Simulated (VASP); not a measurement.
# InP: relaxed cell and band gap, by functional

InP, F-43m (no. 216), 2 atoms in the cell.

| Functional | Volume (Å³/atom) | Change from the starting volume (fraction) | Gap, path and mesh (eV) | Time (s) |
|---|---|---|---|---|
| RPBE | 27.20 | 0.081 | 0.42 | 115 |
| revPBE | 26.99 | 0.072 | 0.42 | 123 |
| PW91 | 26.42 | 0.050 | 0.42 | 118 |
| BLYP | 28.00 | 0.113 | 0.02 | 174 |
| optPBE exchange with PBE correlation | 26.15 | 0.039 | 0.54 | 122 |
| optB88 exchange with PBE correlation | 25.76 | 0.024 | 0.53 | 114 |
| optB86b exchange with PBE correlation | 25.36 | 0.008 | 0.65 | 112 |
| PW86R exchange with PBE correlation | 27.44 | 0.090 | 0.12 | 118 |
| CX exchange with PBE correlation | 25.05 | -0.005 | 0.72 | 113 |

Limits: Spin-orbit coupling is left out, and with elements this heavy it changes the gap.

## Input of the first row

INCAR.step1:
```
  ALGO = Normal
  EDIFF = 1E-7
  EDIFFG = -0.005
  ENCUT = 600
  GGA = RP
  GGA_COMPAT = F
  IBRION = 2
  ISIF = 3
  ISMEAR = 0
  LASPH = T
  LCHARG = F
  LREAL = F
  LWAVE = F
  NELM = 150
  NSW = 60
  PREC = Accurate
  SIGMA = 0.02
```

INCAR.step2, as INCAR.step1 but for:
```
- NSW = 60
+ NSW = 40
```

INCAR.step3, as INCAR.step2 but for:
```
- EDIFFG = -0.005
- IBRION = 2
- ISIF = 3
- NSW = 40
+ ISIF = 2
+ NBANDS = 16
```

KPOINTS:
```
k-points
0
Gamma
  6 6 6
```

KPOINTS_OPT:
```
path GXWKGLUWLK,UX
8
line-mode
reciprocal
 0.0000000000  0.0000000000  0.0000000000  G
 0.5000000000  0.0000000000  0.5000000000  X

 0.5000000000  0.0000000000  0.5000000000  X
 0.5000000000  0.2500000000  0.7500000000  W

 0.5000000000  0.2500000000  0.7500000000  W
 0.3750000000  0.3750000000  0.7500000000  K

 0.3750000000  0.3750000000  0.7500000000  K
 0.0000000000  0.0000000000  0.0000000000  G

 0.0000000000  0.0000000000  0.0000000000  G
 0.5000000000  0.5000000000  0.5000000000  L

 0.5000000000  0.5000000000  0.5000000000  L
 0.6250000000  0.2500000000  0.6250000000  U

 0.6250000000  0.2500000000  0.6250000000  U
 0.5000000000  0.2500000000  0.7500000000  W

 0.5000000000  0.2500000000  0.7500000000  W
 0.5000000000  0.5000000000  0.5000000000  L

 0.5000000000  0.5000000000  0.5000000000  L
 0.3750000000  0.3750000000  0.7500000000  K

 0.6250000000  0.2500000000  0.6250000000  U
 0.5000000000  0.0000000000  0.5000000000  X
```

POSCAR.step1:
```
InP
1.0
    0.0000000000      2.9305000000      2.9305000000
    2.9305000000      0.0000000000      2.9305000000
    2.9305000000      2.9305000000      0.0000000000
In P
1 1
Direct
    0.0000000000      0.0000000000      0.0000000000
    0.7500000000      0.7500000000      0.7500000000
```

Commands (each step's output is kept before the next begins):
```
cat potpaw_PBE.64/In_d/POTCAR potpaw_PBE.64/P/POTCAR > POTCAR
cp INCAR.step1 INCAR
cp POSCAR.step1 POSCAR
mpirun -np 1 vasp_std > vasp.out
cp CONTCAR POSCAR
rm WAVECAR CHG
cp INCAR.step2 INCAR
mpirun -np 1 vasp_std > vasp.out
cp CONTCAR POSCAR
rm WAVECAR CHG
cp INCAR.step3 INCAR
mpirun -np 1 vasp_std > vasp.out
```

Changes of the last row against the first:
```
(all steps)
- GGA = RP
+ GGA = CX
```

VASP 6.6.1 took 115 s on 1 core (Intel Xeon Platinum 8259CL @ 2.50GHz (Skylake/Cascade Lake)), a shared host.
